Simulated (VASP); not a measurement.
# Sr2Rh (Fm-3m) in VASP: a series of runs, part 2 of 2

VASP 6.6.1. The steps go on from the part before.

## Step 3: Single point, PBEsol

This run uses another cell than the first one, of 32.44 Å³/atom.

INCAR

```
ALGO = Normal ; EDIFF = 1E-6
ENCUT = 520 ; GGA = PS
ISIF = 2 ; ISMEAR = 1
LASPH = True ; LCHARG = False
LREAL = False ; LWAVE = False
NBANDS = 24 ; NELM = 60
PREC = Accurate ; SIGMA = 0.1
```

KPOINTS

```
k-points
0
Gamma
  7 7 7
```

POSCAR

```
Sr2Rh
1.0
    0.0000000000      3.6509600000      3.6509600000
    3.6509600000      0.0000000000      3.6509600000
    3.6509600000      3.6509600000      0.0000000000
Sr Rh
2 1
Direct
    0.7500000000      0.7500000000      0.7500000000
    0.2500000000      0.2500000000      0.2500000000
    0.0000000000      0.0000000000      0.0000000000
```

Potentials or basis: VASP PAW PBE potentials, release 64 (Sr_sv, Rh_pv).

The run is started by

```console
cat potpaw_PBE.64/Sr_sv/POTCAR potpaw_PBE.64/Rh_pv/POTCAR > POTCAR
mpirun -np 1 vasp_std > vasp.out
```

OUTCAR:

```text
EDIFF = 1E-6
   ENCUT = 520
   GGA = PS
   ISIF = 2
   ISMEAR = 1
   LASPH = True
   LREAL = False
   NELM = 60
   PREC = Accurate

 ion  position               nearest neighbor table
   1  0.750  0.750  0.750-   3 3.16   3 3.16   3 3.16   3 3.16   2 3.65   2 3.65   2 3.65   2 3.65
                             2 3.65   2 3.65
   2  0.250  0.250  0.250-   3 3.16   3 3.16   3 3.16   3 3.16   1 3.65   1 3.65   1 3.65   1 3.65
                             1 3.65   1 3.65
   3  0.000  0.000  0.000-   1 3.16   1 3.16   1 3.16   1 3.16   2 3.16   2 3.16   2 3.16   2 3.16

  LATTYP: Found a face centered cubic cell.
 ALAT       =     7.3019200000

  Lattice vectors:

 A1 = (   0.0000000000,   3.6509600000,   3.6509600000)
 A2 = (   3.6509600000,   0.0000000000,   3.6509600000)
 A3 = (   3.6509600000,   3.6509600000,   0.0000000000)

Analysis of symmetry for initial positions (statically):
=====================================================================
 Subroutine PRICEL returns:
[... 164 lines left out ...]
  free energy    TOTEN  =       -11.95056000 eV

  energy without entropy =      -11.94538980  energy(sigma->0) =      -11.94883660

 E-fermi :   2.9721     XC(G=0):  -9.1178

 val. band max:        2.9495361259   @ k =  -0.4286   0.2857   0.0000
 cond. band min:       2.9721685738   @ k =   0.2857   0.0000   0.0000
 fundamental gap:      0.0226324480
 Fermi energy:         2.9720872542

 k-point     1 :       0.0000    0.0000    0.0000
  band No.  band energies     occupation
      1     -41.8969      2.00000
      2     -41.8969      2.00000
      3     -41.8969      2.00000
      4     -32.2569      2.00000
      5     -32.1475      2.00000
      6     -14.4716      2.00000
[... 529 lines left out ...]
     23       6.1935      0.00000
     24       6.9923      0.00000

------------------------ aborting loop because EDIFF is reached ----------------------------------------

  FORCE on cell =-STRESS in cart. coord.  units (eV):
  Direction    XX          YY          ZZ          XY          YZ          ZX
  --------------------------------------------------------------------------------------
  -------------------------------------------------------------------------------------
  Total       -0.7670362     -0.7670362     -0.7670362      0.0000000      0.0000000     -0.0000000
  in kB      -12.6262745    -12.6262745    -12.6262745      0.0000000      0.0000000     -0.0000000
  external PRESSURE =     -12.6262745 kB  Pullay stress =       0.0000000 kB

 VOLUME and BASIS-vectors are now :
 -----------------------------------------------------------------------------
  energy-cutoff  :      520.00
  volume of cell :       97.33
      direct lattice vectors                 reciprocal lattice vectors
     0.000000000  3.650960000  3.650960000    -0.136950282  0.136950282  0.136950282
     3.650960000  0.000000000  3.650960000     0.136950282 -0.136950282  0.136950282
     3.650960000  3.650960000  0.000000000     0.136950282  0.136950282 -0.136950282

 POSITION                                       TOTAL-FORCE (eV/Angst)
 -----------------------------------------------------------------------------------
      5.47644      5.47644      5.47644         0.000000      0.000000     -0.000000
      1.82548      1.82548      1.82548        -0.000000     -0.000000      0.000000
      0.00000      0.00000      0.00000         0.000000     -0.000000      0.000000
 -----------------------------------------------------------------------------------
    total drift:                               -0.000000      0.000000      0.000000

  FREE ENERGIE OF THE ION-ELECTRON SYSTEM (eV)
  ---------------------------------------------------
  free  energy   TOTEN  =       -11.9505600029 eV

  energy  without entropy=      -11.9453897956  energy(sigma->0) =      -11.94883660
```

OSZICAR:

```text
N       E                     dE             d eps       ncg     rms          rms(c)
DAV:   1     0.229814671628E+03    0.22981E+03   -0.18660E+04  1096   0.132E+03
DAV:   2     0.442518146109E+00   -0.22937E+03   -0.22104E+03  1144   0.336E+02
DAV:   3    -0.119880335926E+02   -0.12431E+02   -0.12272E+02  1648   0.628E+01
DAV:   4    -0.124448744603E+02   -0.45684E+00   -0.45626E+00  1224   0.101E+01
DAV:   5    -0.124597906344E+02   -0.14916E-01   -0.14916E-01  1496   0.148E+00    0.218E+01
DAV:   6    -0.122228410307E+02    0.23695E+00   -0.19608E+00  1120   0.593E+00    0.175E+01
DAV:   7    -0.121703181320E+02    0.52523E-01   -0.28263E+00   992   0.906E+00    0.791E+00
DAV:   8    -0.119486232677E+02    0.22169E+00   -0.44682E-01  1224   0.321E+00    0.991E-01
DAV:   9    -0.119507770586E+02   -0.21538E-02   -0.60456E-02  1464   0.942E-01    0.431E-01
DAV:  10    -0.119505782197E+02    0.19884E-03   -0.15818E-03  1200   0.230E-01    0.183E-01
DAV:  11    -0.119505637546E+02    0.14465E-04   -0.15420E-04  1456   0.725E-02    0.360E-02
DAV:  12    -0.119505621294E+02    0.16252E-05   -0.59498E-05  1680   0.436E-02    0.123E-02
DAV:  13    -0.119505609140E+02    0.12155E-05   -0.13941E-05  1064   0.181E-02    0.647E-03
DAV:  14    -0.119505600029E+02    0.91106E-06   -0.22782E-06   912   0.793E-03
   1 F= -.11950560E+02 E0= -.11948837E+02  d E =-.517021E-02
```

stdout:

```text
POSCAR found type information on POSCAR SrRh
 POSCAR found :  2 types and       3 ions
 scaLAPACK will be used
 -----------------------------------------------------------------------------
|                                                                             |
|                                                                             |
|     You enforced a specific xc type in the INCAR file but a different       |
|     I HOPE YOU KNOW WHAT YOU ARE DOING!                                     |
|                                                                             |
 -----------------------------------------------------------------------------

 LDA part: xc-table for (Slater+PW92), standard interpolation
 POSCAR, INCAR and KPOINTS ok, starting setup
 FFT: planning ... GRIDC
 FFT: planning ... GRID_SOFT
 FFT: planning ... GRID
 WAVECAR not read
 entering main loop
```

Wall time 79 s (1 thread of Intel Xeon 8259CL, shared host); peak memory 0.26 GiB.

What came out:

```
Free energy            : -11.9506 eV
Pressure               : -1.3 GPa
Band gap on the k mesh : zero (an odd number of electrons rules out a gap without spin polarisation)
```

Levels at points of the mesh, in eV from the Fermi level:
```
           k point  band 14  band 15  band 16  band 17  band 18  band 19  band 20  band 21
(0.00, 0.00, 0.00)    -1.51    -1.04    -1.04    -1.04     0.67     0.67     0.67     2.69
```

Caveat: the PAW data sets were made with another functional, which shifts forces and pressure a little.

## Step 4: Single point, PBEsol

This run uses another cell than the first one, of 33.09 Å³/atom.

INCAR

```
ALGO = Normal
EDIFF = 1E-6
ENCUT = 520
GGA = PS
ISIF = 2
ISMEAR = 1
LASPH = True
LCHARG = False
LREAL = False
LWAVE = False
NBANDS = 24
NELM = 80
PREC = Accurate
SIGMA = 0.1
```

KPOINTS is that of step 3.

POSCAR

```
Sr2Rh
1.0
    0.0000000000      3.6751392477      3.6751392477
    3.6751392477      0.0000000000      3.6751392477
    3.6751392477      3.6751392477      0.0000000000
Sr Rh
2 1
Direct
    0.7500000000      0.7500000000      0.7500000000
    0.2500000000      0.2500000000      0.2500000000
    0.0000000000      0.0000000000      0.0000000000
```

Potentials or basis: VASP PAW PBE potentials, release 64 (Sr_sv, Rh_pv).

The run is started by

```console
cat potpaw_PBE.64/Sr_sv/POTCAR potpaw_PBE.64/Rh_pv/POTCAR > POTCAR
mpirun -np 1 vasp_std > vasp.out
```

OUTCAR:

```text
EDIFF = 1E-6
   ENCUT = 520
   GGA = PS
   ISIF = 2
   ISMEAR = 1
   LASPH = True
   LREAL = False
   NELM = 80
   PREC = Accurate

 ion  position               nearest neighbor table
   1  0.750  0.750  0.750-   3 3.18   3 3.18   3 3.18   3 3.18   2 3.68   2 3.68   2 3.68   2 3.68
                             2 3.68   2 3.68
   2  0.250  0.250  0.250-   3 3.18   3 3.18   3 3.18   3 3.18   1 3.68   1 3.68   1 3.68   1 3.68
[... 731 lines left out ...]

  FORCE on cell =-STRESS in cart. coord.  units (eV):
  Direction    XX          YY          ZZ          XY          YZ          ZX
  --------------------------------------------------------------------------------------
  -------------------------------------------------------------------------------------
  Total       -1.1271979     -1.1271979     -1.1271979      0.0000000     -0.0000000      0.0000000
  in kB      -18.1911165    -18.1911165    -18.1911165      0.0000000     -0.0000000      0.0000000
  external PRESSURE =     -18.1911165 kB  Pullay stress =       0.0000000 kB

 VOLUME and BASIS-vectors are now :
 -----------------------------------------------------------------------------
  energy-cutoff  :      520.00
  volume of cell :       99.28
      direct lattice vectors                 reciprocal lattice vectors
     0.000000000  3.675139248  3.675139248    -0.136049267  0.136049267  0.136049267
     3.675139248  0.000000000  3.675139248     0.136049267 -0.136049267  0.136049267
     3.675139248  3.675139248  0.000000000     0.136049267  0.136049267 -0.136049267

 POSITION                                       TOTAL-FORCE (eV/Angst)
 -----------------------------------------------------------------------------------
      5.51271      5.51271      5.51271         0.000000      0.000000      0.000000
      1.83757      1.83757      1.83757        -0.000000     -0.000000     -0.000000
      0.00000      0.00000      0.00000        -0.000000      0.000000      0.000000
 -----------------------------------------------------------------------------------
    total drift:                               -0.000000      0.000000      0.000000

  FREE ENERGIE OF THE ION-ELECTRON SYSTEM (eV)
  ---------------------------------------------------
  free  energy   TOTEN  =       -11.9319723341 eV

  energy  without entropy=      -11.9269726321  energy(sigma->0) =      -11.93030577
```

Run time: 88 s. Hardware: 1 thread of Intel Xeon 8259CL, shared host; peak memory 0.26 GiB.

Results:

- Free energy: -11.9320 eV
- Pressure: -1.8 GPa
- Band gap on the k mesh: zero (an odd number of electrons rules out a gap without spin polarisation)

Caveat: the PAW data sets were made with another functional, which shifts forces and pressure a little.

## Step 5: The runs side by side

```csv
cell,gap on the mesh (eV),pressure (GPa)
"a = 5.129 Å, angles 60.0°, 3 atoms",none,-0.6
"a = 5.163 Å, angles 60.0°, 3 atoms",none,-1.3
"a = 5.197 Å, angles 60.0°, 3 atoms",none,-1.8
```

Alike in all rows: task single point; level PBEsol; potentials or basis VASP PAW PBE potentials, release 64 (Sr_sv, Rh_pv); no spin polarisation; k mesh 7 × 7 × 7; cutoff (eV) 520; smearing methfessel-paxton 0.1 eV.

Caveats: the PAW data sets were made with another functional, which shifts forces and pressure a little.

Absolute energies hang on the potentials; compare differences alone.
